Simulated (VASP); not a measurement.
# CaHBr (P4/nmm) in VASP: a series of runs

CaHBr is run at these levels: PBEsol; tasks: single point, relaxation of cell and atoms.

All numbers are computed with VASP 6.6.1; they aren't measurements. Logs are shortened: lines on timing, memory, paths and dates and some standing lists are left out, and cuts for length are marked.

**1. The cell of the first run**

The structure is tetragonal, space group P4/nmm (No. 129). Conventional cell: a = 3.802 Å, b = 3.802 Å, c = 7.951 Å, α = 90.00°, β = 90.00°, γ = 90.00°. Ca (site symmetry 4mm) has 4 H at 2.29 Å and 4 Br at 2.99 Å within 3.0 Å. H (site symmetry -4m2) has 4 Ca at 2.29 Å and 4 H at 2.69 Å within 3.0 Å. Br (site symmetry 4mm) has 5 Ca at 2.99 to 3.85 Å and 4 H at 3.20 Å and 8 Br at 3.80 to 3.88 Å within 3.9 Å.

**2. Single point, PBEsol**

File INCAR:

```
SYSTEM = CaHBr
ALGO     = Normal         ! electronic algorithm
EDIFF    = 1E-6           ! SCF threshold, eV
ENCUT    = 520            ! plane-wave cutoff, eV
GGA      = PS             ! functional
ISIF     = 2              ! what is computed and relaxed
ISMEAR   = 0              ! smearing method
LASPH    = .True.         ! aspherical terms in the spheres
LCHARG   = .False.        ! write CHGCAR
LREAL    = .False.        ! projectors in reciprocal space
LWAVE    = .False.        ! write WAVECAR
NBANDS   = 27             ! bands
NELM     = 100            ! most SCF steps
PREC     = Accurate       ! precision mode
SIGMA    = 0.02           ! smearing width, eV
```

File KPOINTS:

```
k-points
0
Gamma
  6 6 4
  0 0 0
```

File POSCAR:

```
CaHBr
1.0
    3.8023158211      0.0000000000      0.0000000000
    0.0000000000      3.8023158211      0.0000000000
    0.0000000000      0.0000000000      7.9506800361
Ca H Br
2 2 2
Direct
    0.0000000000      0.5000000000      0.1605107986
    0.5000000000      0.0000000000      0.8394892014
    0.0000000000      0.0000000000      0.0000000000
    0.5000000000      0.5000000000      0.0000000000
    0.0000000000      0.5000000000      0.6757498961
    0.5000000000      0.0000000000      0.3242501039
```

Potentials or basis: VASP PAW PBE potentials, release 64 (Ca_sv, H, Br).

Launch:

```console
$ cat potpaw_PBE.64/Ca_sv/POTCAR potpaw_PBE.64/H/POTCAR potpaw_PBE.64/Br/POTCAR > POTCAR
$ mpirun -np 1 vasp_std > vasp.out
```

OUTCAR:

```text
SYSTEM = CaHBr
   EDIFF = 1E-6
   ENCUT = 520
   GGA = PS
   ISIF = 2
   ISMEAR = 0
   LASPH = .True.
   LREAL = .False.
   NELM = 100
   PREC = Accurate

 ion  position               nearest neighbor table
   1  0.000  0.500  0.161-
   2  0.500  0.000  0.839-
   3  0.000  0.000  0.000-
   4  0.500  0.500  0.000-
   5  0.000  0.500  0.676-
   6  0.500  0.000  0.324-

  LATTYP: Found a simple tetragonal cell.
 ALAT       =     3.8023158211
 C/A-ratio  =     2.0910099030

  Lattice vectors:

 A1 = (   3.8023158211,   0.0000000000,   0.0000000000)
 A2 = (   0.0000000000,   3.8023158211,   0.0000000000)
 A3 = (   0.0000000000,   0.0000000000,   7.9506800361)

Analysis of symmetry for initial positions (statically):
=====================================================================
 Subroutine PRICEL returns:
 Original cell was already a primitive cell.

 Routine SETGRP: Setting up the symmetry group for a
 simple tetragonal supercell.

 Subroutine GETGRP returns: Found 16 space group operations
 (whereof  8 operations were pure point group operations)
 out of a pool of 16 trial point group operations.

The static configuration has the point symmetry D_2d.
 The point group associated with its full space group is D_4h.

Analysis of symmetry for dynamics (positions and initial velocities):
=====================================================================
 Subroutine PRICEL returns:
 Original cell was already a primitive cell.

 Routine SETGRP: Setting up the symmetry group for a
 simple tetragonal supercell.

 Subroutine GETGRP returns: Found 16 space group operations
 (whereof  8 operations were pure point group operations)
 out of a pool of 16 trial point group operations.

The dynamic configuration has the point symmetry D_2d.
 The point group associated with its full space group is D_4h.

 Subroutine INISYM returns: Found 16 space group operations
 (whereof  8 operations are pure point group operations),
 and found     1 'primitive' translations

----------------------------------------------------------------------------------------

                                     Primitive cell

  volume of cell :     114.9478

  direct lattice vectors                    reciprocal lattice vectors
     3.802315821  0.000000000  0.000000000     0.262997617  0.000000000  0.000000000
     0.000000000  3.802315821  0.000000000     0.000000000  0.262997617  0.000000000
     0.000000000  0.000000000  7.950680036     0.000000000  0.000000000  0.125775405

  length of vectors
     3.802315821  3.802315821  7.950680036     0.262997617  0.262997617  0.125775405

  position of ions in fractional coordinates (direct lattice)
     0.000000000  0.500000000  0.160510799
     0.500000000  0.000000000  0.839489201
     0.000000000  0.000000000  0.000000000
     0.500000000  0.500000000  0.000000000
     0.000000000  0.500000000  0.675749896
     0.500000000  0.000000000  0.324250104

  ion indices of the primitive-cell ions
   primitive index   ion index
                 1           1
                 2           2
                 3           3
                 4           4
                 5           5
                 6           6

----------------------------------------------------------------------------------------

 KPOINTS: k-points

Automatic generation of k-mesh.
 Grid dimensions read from file:
 generate k-points for:    6    6    4

 Generating k-lattice:

  Cartesian coordinates                     Fractional coordinates (reciprocal lattice)
     0.043832936  0.000000000  0.000000000     0.166666667  0.000000000  0.000000000
     0.000000000  0.043832936  0.000000000     0.000000000  0.166666667  0.000000000
     0.000000000  0.000000000  0.031443851     0.000000000  0.000000000  0.250000000

  Length of vectors
     0.043832936  0.043832936  0.031443851

  Shift w.r.t. Gamma in fractional coordinates (k-lattice)
     0.000000000  0.000000000  0.000000000

 Subroutine IBZKPT returns following result:
 ===========================================

 Found     30 irreducible k-points:

 Following reciprocal coordinates:
            Coordinates               Weight
  0.000000  0.000000  0.000000      1.000000
  0.166667  0.000000  0.000000      4.000000
  0.333333  0.000000  0.000000      4.000000
  0.500000  0.000000  0.000000      2.000000
  0.166667  0.166667  0.000000      4.000000
  0.333333  0.166667  0.000000      8.000000
[... 16 lines left out ...]
  0.333333  0.000000  0.500000      4.000000
  0.500000  0.000000  0.500000      2.000000
 [... further k-points ...]
   k-points           NKPTS =     30   k-points in BZ     NKDIM =     30   number of bands    NBANDS=     27
   number of dos      NEDOS =    301   number of ions     NIONS =      6
   total plane-waves  NPLWV =  47040
   dimension x,y,z NGX =    28 NGY =   28 NGZ =   60
   dimension x,y,z NGXF=    56 NGYF=   56 NGZF=  120
   ions per type =               2   2   2
   NGX,Y,Z   is equivalent  to a cutoff of  12.24, 12.24, 12.55 a.u.
   NGXF,Y,Z  is equivalent  to a cutoff of  24.48, 24.48, 25.09 a.u.
 SYSTEM =  CaHBr
   PREC   = accura    normal or accurate (medium, high low for compatibility)
   ISTART =      0    job   : 0-new  1-cont  2-samecut
   ICHARG =      2    charge: 1-file 2-atom 10-const
   ISPIN  =      1    spin polarized calculation?
   LNONCOLLINEAR =      F non collinear calculations
   LSORBIT =      F    spin-orbit coupling
   LASPH  =      T    aspherical Exc in radial PAW
   ENCUT  =  520.0 eV  38.22 Ry    6.18 a.u.   7.07  7.07 14.78*2*pi/ulx,y,z
   NELM   =    100;   NELMIN=  2; NELMDL= -5     # of ELM steps
   EDIFF  = 0.1E-05   stopping-criterion for ELM
   LREAL  =      F    real-space projection
   EDIFFG = 0.1E-04   stopping-criterion for IOM
   NSW    =      0    number of steps for IOM
   IBRION =     -1    ionic relax: 0-MD 1-quasi-New 2-CG
   NFREE  =      0    steps in history (QN), initial steepest desc. (CG)
   ISIF   =      2    stress and relaxation
   ISYM   =      2    0-nonsym 1-usesym 2-fastsym
   POTIM  = 0.5000    time-step for ionic-motion
   TEBEG  =    0.0;   TEEND  =   0.0 temperature during run
   PSTRESS=    0.0 pullay stress
   NELECT =      36.0000    total number of electrons
   NUPDOWN=      -1.0000    fix difference up-down
   EMIN   =  10.00;   EMAX   =-10.00  energy-range for DOS
   EFERMI =   0.00;   METHOD = LEGACY
   ISMEAR =     0;   SIGMA  =   0.02  broadening in eV -4-tet -1-fermi 0-gaus
   EFERMI_NEDOS =   21; number of points for ismear=-14 and -15
   IALGO  =     38    algorithm
   IMIX   =      4    mixing-type and parameters
     AMIX     =   0.40;   BMIX     =  1.00
     AMIX_MAG =   1.60;   BMIX_MAG =  1.00
  volume/ion in A,a.u.               =      19.16       129.28
  Fermi-wavevector in a.u.,A,eV,Ry     =   1.111754  2.100911 16.816766  1.235997
  Thomas-Fermi vector in A             =   2.248321
   LORBIT       =      0    0 simple, 1 ext, 2 COOP (PROOUT), +10 PAW based schemes
   GGA     = PS    functional components
   LHFCALC =     F    Hartree Fock is set to
   AEXX    =    0.0000 exact exchange contribution
   IVDW    =     0    specifies the selected vdW correction
   LEPSILON=     F    determine dielectric tensor
   LRPA    =     F    only Hartree local field effects (RPA)
 non-spin polarized calculation
 Gauss-broadening in eV      SIGMA  =   0.02
  energy-cutoff  :      520.00
  volume of cell :      114.95
 maximum number of plane-waves:      3118
   NGX = 15   NGY = 15   NGZ = 29

 number of electron      35.9999999 magnetization

 Free energy of the ion-electron system (eV)
  ---------------------------------------------------
  ext. energy  EPLUGINS =         0.00000000
  ---------------------------------------------------
  free energy    TOTEN  =       -22.76304773 eV

  energy without entropy =      -22.76304773  energy(sigma->0) =      -22.76304773

 E-fermi :   1.2984     XC(G=0):  -9.1966

 val. band max:        1.1114602304   @ k =   0.0000   0.0000   0.5000
 cond. band min:       4.9152057193   @ k =   0.0000   0.0000   0.5000
 fundamental gap:      3.8037454890
 Fermi energy:         1.2983833569

 k-point     1 :       0.0000    0.0000    0.0000
  band No.  band energies     occupation
      1     -37.5341      2.00000
      2     -37.5125      2.00000
      3     -18.7575      2.00000
      4     -18.6258      2.00000
      5     -18.6030      2.00000
      6     -18.6030      2.00000
[... 19 lines left out ...]
     26       7.5876      0.00000
     27       7.7664      0.00000

 k-point     2 :       0.1667    0.0000    0.0000
  band No.  band energies     occupation
      1     -37.5306      2.00000
      2     -37.5118      2.00000
      3     -18.7460      2.00000
      4     -18.6715      2.00000
      5     -18.5961      2.00000
      6     -18.5955      2.00000
[... 19 lines left out ...]
     26       7.7015      0.00000
     27       8.0906      0.00000

 k-point     3 :       0.3333    0.0000    0.0000
  band No.  band energies     occupation
      1     -37.5224      2.00000
      2     -37.5116      2.00000
      3     -18.7434      2.00000
      4     -18.7434      2.00000
      5     -18.6455      2.00000
      6     -18.6031      2.00000
[... 19 lines left out ...]
     26       7.5722      0.00000
     27       8.3367      0.00000

 k-point     4 :       0.5000    0.0000    0.0000
  band No.  band energies     occupation
      1     -37.5148      2.00000
      2     -37.5148      2.00000
      3     -18.7721      2.00000
      4     -18.7721      2.00000
      5     -18.6275      2.00000
      6     -18.6275      2.00000
[... 19 lines left out ...]
     26       7.9975      0.00000
     27       8.2501      0.00000
[... 516 lines left out ...]
      4     -18.6734      2.00000
      5     -18.5960      2.00000
      6     -18.5960      2.00000
[... 19 lines left out ...]
     26       7.4940      0.00000
     27       8.1492      0.00000

 k-point    23 :       0.3333    0.0000    0.5000
  band No.  band energies     occupation
      1     -37.5224      2.00000
      2     -37.5116      2.00000
      3     -18.7449      2.00000
      4     -18.7439      2.00000
      5     -18.6436      2.00000
      6     -18.6030      2.00000
[... 19 lines left out ...]
     26       7.5308      0.00000
     27       8.1636      0.00000

 k-point    24 :       0.5000    0.0000    0.5000
  band No.  band energies     occupation
      1     -37.5148      2.00000
      2     -37.5148      2.00000
      3     -18.7733      2.00000
      4     -18.7733      2.00000
      5     -18.6263      2.00000
      6     -18.6263      2.00000
[... 19 lines left out ...]
     26       7.7591      0.00000
     27       8.1430      0.00000

 [... further k-points ...]

------------------------ aborting loop because EDIFF is reached ----------------------------------------

  FORCE on cell =-STRESS in cart. coord.  units (eV):
  Direction    XX          YY          ZZ          XY          YZ          ZX
  --------------------------------------------------------------------------------------
  -------------------------------------------------------------------------------------
  Total        0.0805972      0.0805972      0.0457054      0.0000000      0.0000000     -0.0000000
  in kB        1.1233881      1.1233881      0.6370553      0.0000000      0.0000000     -0.0000000
  external PRESSURE =       0.9612772 kB  Pullay stress =       0.0000000 kB

 VOLUME and BASIS-vectors are now :
 -----------------------------------------------------------------------------
  energy-cutoff  :      520.00
  volume of cell :      114.95
      direct lattice vectors                 reciprocal lattice vectors
     3.802315821  0.000000000  0.000000000     0.262997617  0.000000000  0.000000000
     0.000000000  3.802315821  0.000000000     0.000000000  0.262997617  0.000000000
     0.000000000  0.000000000  7.950680036     0.000000000  0.000000000  0.125775405

 POSITION                                       TOTAL-FORCE (eV/Angst)
 -----------------------------------------------------------------------------------
      0.00000      1.90116      1.27617         0.000000      0.000000     -0.000547
      1.90116      0.00000      6.67451        -0.000000      0.000000      0.000547
      0.00000      0.00000      0.00000         0.000000     -0.000000      0.000000
      1.90116      1.90116      0.00000        -0.000000      0.000000      0.000000
      0.00000      1.90116      5.37267         0.000000     -0.000000     -0.017205
      1.90116      0.00000      2.57801         0.000000      0.000000      0.017205
 -----------------------------------------------------------------------------------
    total drift:                                0.000000      0.000000      0.000000

  FREE ENERGIE OF THE ION-ELECTRON SYSTEM (eV)
  ---------------------------------------------------
  free  energy   TOTEN  =       -22.7630477345 eV

  energy  without entropy=      -22.7630477345  energy(sigma->0) =      -22.76304773
```

Wall time 88 s (1 thread of Intel Xeon Platinum 8488C (Sapphire Rapids), shared host); peak memory 0.25 GiB.

What came out:

| Property | Result |
| --- | --- |
| Free energy | -22.7630 eV |
| Pressure | 0.1 GPa |
| Largest force | 0.017 eV/Å |
| Band gap on the k mesh | 3.80 eV |

Forces on the atoms (eV/Å):
```
Ca   0.000  0.000 -0.001
Ca   0.000  0.000  0.001
H    0.000  0.000  0.000
H    0.000  0.000  0.000
Br   0.000  0.000 -0.017
Br   0.000  0.000  0.017
```

Caveat: the PAW data sets were made with another functional, which shifts forces and pressure a little. A k mesh can miss the band edges.

**3. Relaxation of cell and atoms, PBEsol**

This run uses another cell than the first one, of 19.01 Å³/atom.

File INCAR:

```
SYSTEM = CaHBr
PREC = Accurate
ENCUT = 600
EDIFF = 1E-6
ISMEAR = 0
SIGMA = 0.02
LREAL = .False.
LASPH = .True.
NELM = 60
ALGO = Normal
ISIF = 3
LWAVE = .False.
LCHARG = .False.
GGA = PS
IBRION = 2
NSW = 100
EDIFFG = -0.005
```

File KPOINTS:

```
Automatic mesh
0
Gamma
  6 6 4
  0 0 0
```

File POSCAR:

```
CaHBr
1.0
    3.8197899817      0.0000000000      0.0000000000
    0.0000000000      3.8197899817      0.0000000000
    0.0000000000      0.0000000000      7.8154014707
Ca H Br
2 2 2
Direct
    0.0000000000      0.5000000000      0.1643127258
    0.5000000000      0.0000000000      0.8356872742
    0.0000000000      0.0000000000      0.0000000000
    0.5000000000      0.5000000000      0.0000000000
    0.0000000000      0.5000000000      0.6701956694
    0.5000000000      0.0000000000      0.3298043306
```

Potentials or basis: VASP PAW PBE potentials, release 64 (Ca_sv, H, Br).

Launch:

```console
$ cat potpaw_PBE.64/Ca_sv/POTCAR potpaw_PBE.64/H/POTCAR potpaw_PBE.64/Br/POTCAR > POTCAR
$ mpirun -np 1 vasp_std > vasp.out
```

Run time: 16 min. Hardware: 1 thread of Intel Xeon Platinum 8488C (Sapphire Rapids), shared host; peak memory 0.31 GiB.

The run converged. Its results:

| Item | Value |
| --- | --- |
| Free energy | -22.7645 eV |
| Relaxed volume | 19.22 Å³/atom |
| Relaxed cell | a = 3.807 Å, b = 3.807 Å, c = 7.958 Å, α = 90.00°, β = 90.00°, γ = 90.00° |
| Space group after relaxing (to 0.1 Å) | P4/nmm (No. 129) |
| Energy gained by relaxing | 0.3 meV/atom |
| Ionic steps | 25 |
| Pressure after relaxing | 0.0 GPa |
| Largest force after relaxing | 0.004 eV/Å |
| Band gap on the k mesh | 3.81 eV |

Forces in eV/Å, atoms in the order of the input:
```
Ca   0.000  0.000  0.004
Ca   0.000  0.000 -0.004
H    0.000  0.000  0.000
H    0.000  0.000  0.000
Br   0.000  0.000  0.000
Br   0.000  0.000  0.000
```

Step by step:
| step | energy change (eV) | largest force (eV/Å) | pressure (GPa) | volume (Å³) |
| --- | --- | --- | --- | --- |
| 1 | 0.0000 | 0.0365 | -0.16 | 114.03 |
| 2 | -0.0004 | 0.0263 | -0.03 | 113.71 |
| 3 | -0.0004 | 0.0197 | 0.05 | 113.51 |
| 4 | -0.0006 | 0.0166 | 0.05 | 113.56 |
| 5 | -0.0008 | 0.0182 | 0.04 | 113.74 |
| 6 | -0.0006 | 0.0381 | -0.03 | 114.09 |
| 7 | -0.0008 | 0.0189 | 0.00 | 113.87 |
| 8 | -0.0009 | 0.0145 | 0.01 | 113.92 |
| 9 | -0.0011 | 0.0054 | 0.02 | 114.09 |
| 10 | -0.0012 | 0.0256 | 0.05 | 114.42 |
| 11 | -0.0013 | 0.0233 | 0.04 | 114.59 |
| 12 | -0.0015 | 0.0173 | -0.04 | 115.10 |
| 13 | -0.0015 | 0.0160 | -0.04 | 115.20 |
| 14 | -0.0015 | 0.0131 | -0.06 | 115.39 |
| 15 | -0.0014 | 0.0107 | -0.12 | 115.76 |
| 16 | -0.0015 | 0.0121 | -0.09 | 115.50 |
| 17 | -0.0015 | 0.0128 | -0.09 | 115.44 |
| 18 | -0.0015 | 0.0133 | -0.08 | 115.41 |
| 19 | -0.0016 | 0.0100 | 0.00 | 115.30 |
| 20 | -0.0016 | 0.0099 | 0.01 | 115.29 |
| 21 | -0.0016 | 0.0100 | 0.01 | 115.29 |
| 22 | -0.0016 | 0.0102 | 0.00 | 115.30 |
| 23 | -0.0016 | 0.0065 | 0.01 | 115.31 |
| 24 | -0.0016 | 0.0064 | -0.03 | 115.35 |
| 25 | -0.0016 | 0.0040 | -0.03 | 115.34 |

Final structure:
```
Ca H Br
1.0
     3.80695    0.00000    0.00000
     0.00000    3.80695    0.00000
     0.00000    0.00000    7.95823
Ca H Br
2 2 2
Direct
  0.00000 0.50000 0.16046
  0.50000 0.00000 0.83954
  0.00000 0.00000 0.00000
  0.50000 0.50000 0.00000
  0.00000 0.50000 0.67553
  0.50000 0.00000 0.32447
```

Levels at points of the mesh, in eV from the valence-band top:
```csv
k point,band 16,band 17,band 18,band 19,band 20,band 21
"(0.00, 0.00, 0.00)",-0.89,-0.89,-0.23,3.92,4.63,5.33
"(0.50, 0.00, 0.00)",-1.07,-0.33,-0.33,4.36,4.36,5.40
"(0.50, 0.50, 0.00)",-1.69,-1.10,-1.10,3.96,3.96,6.75
"(0.00, 0.00, 0.50)",-0.87,-0.22,0.00,3.81,4.31,5.32
"(0.50, 0.00, 0.50)",-1.07,-0.88,-0.88,4.77,4.77,5.54
"(0.50, 0.50, 0.50)",-1.73,-1.05,-1.05,4.80,4.80,5.63
```

Caveat: the PAW data sets were made with another functional, which shifts forces and pressure a little.
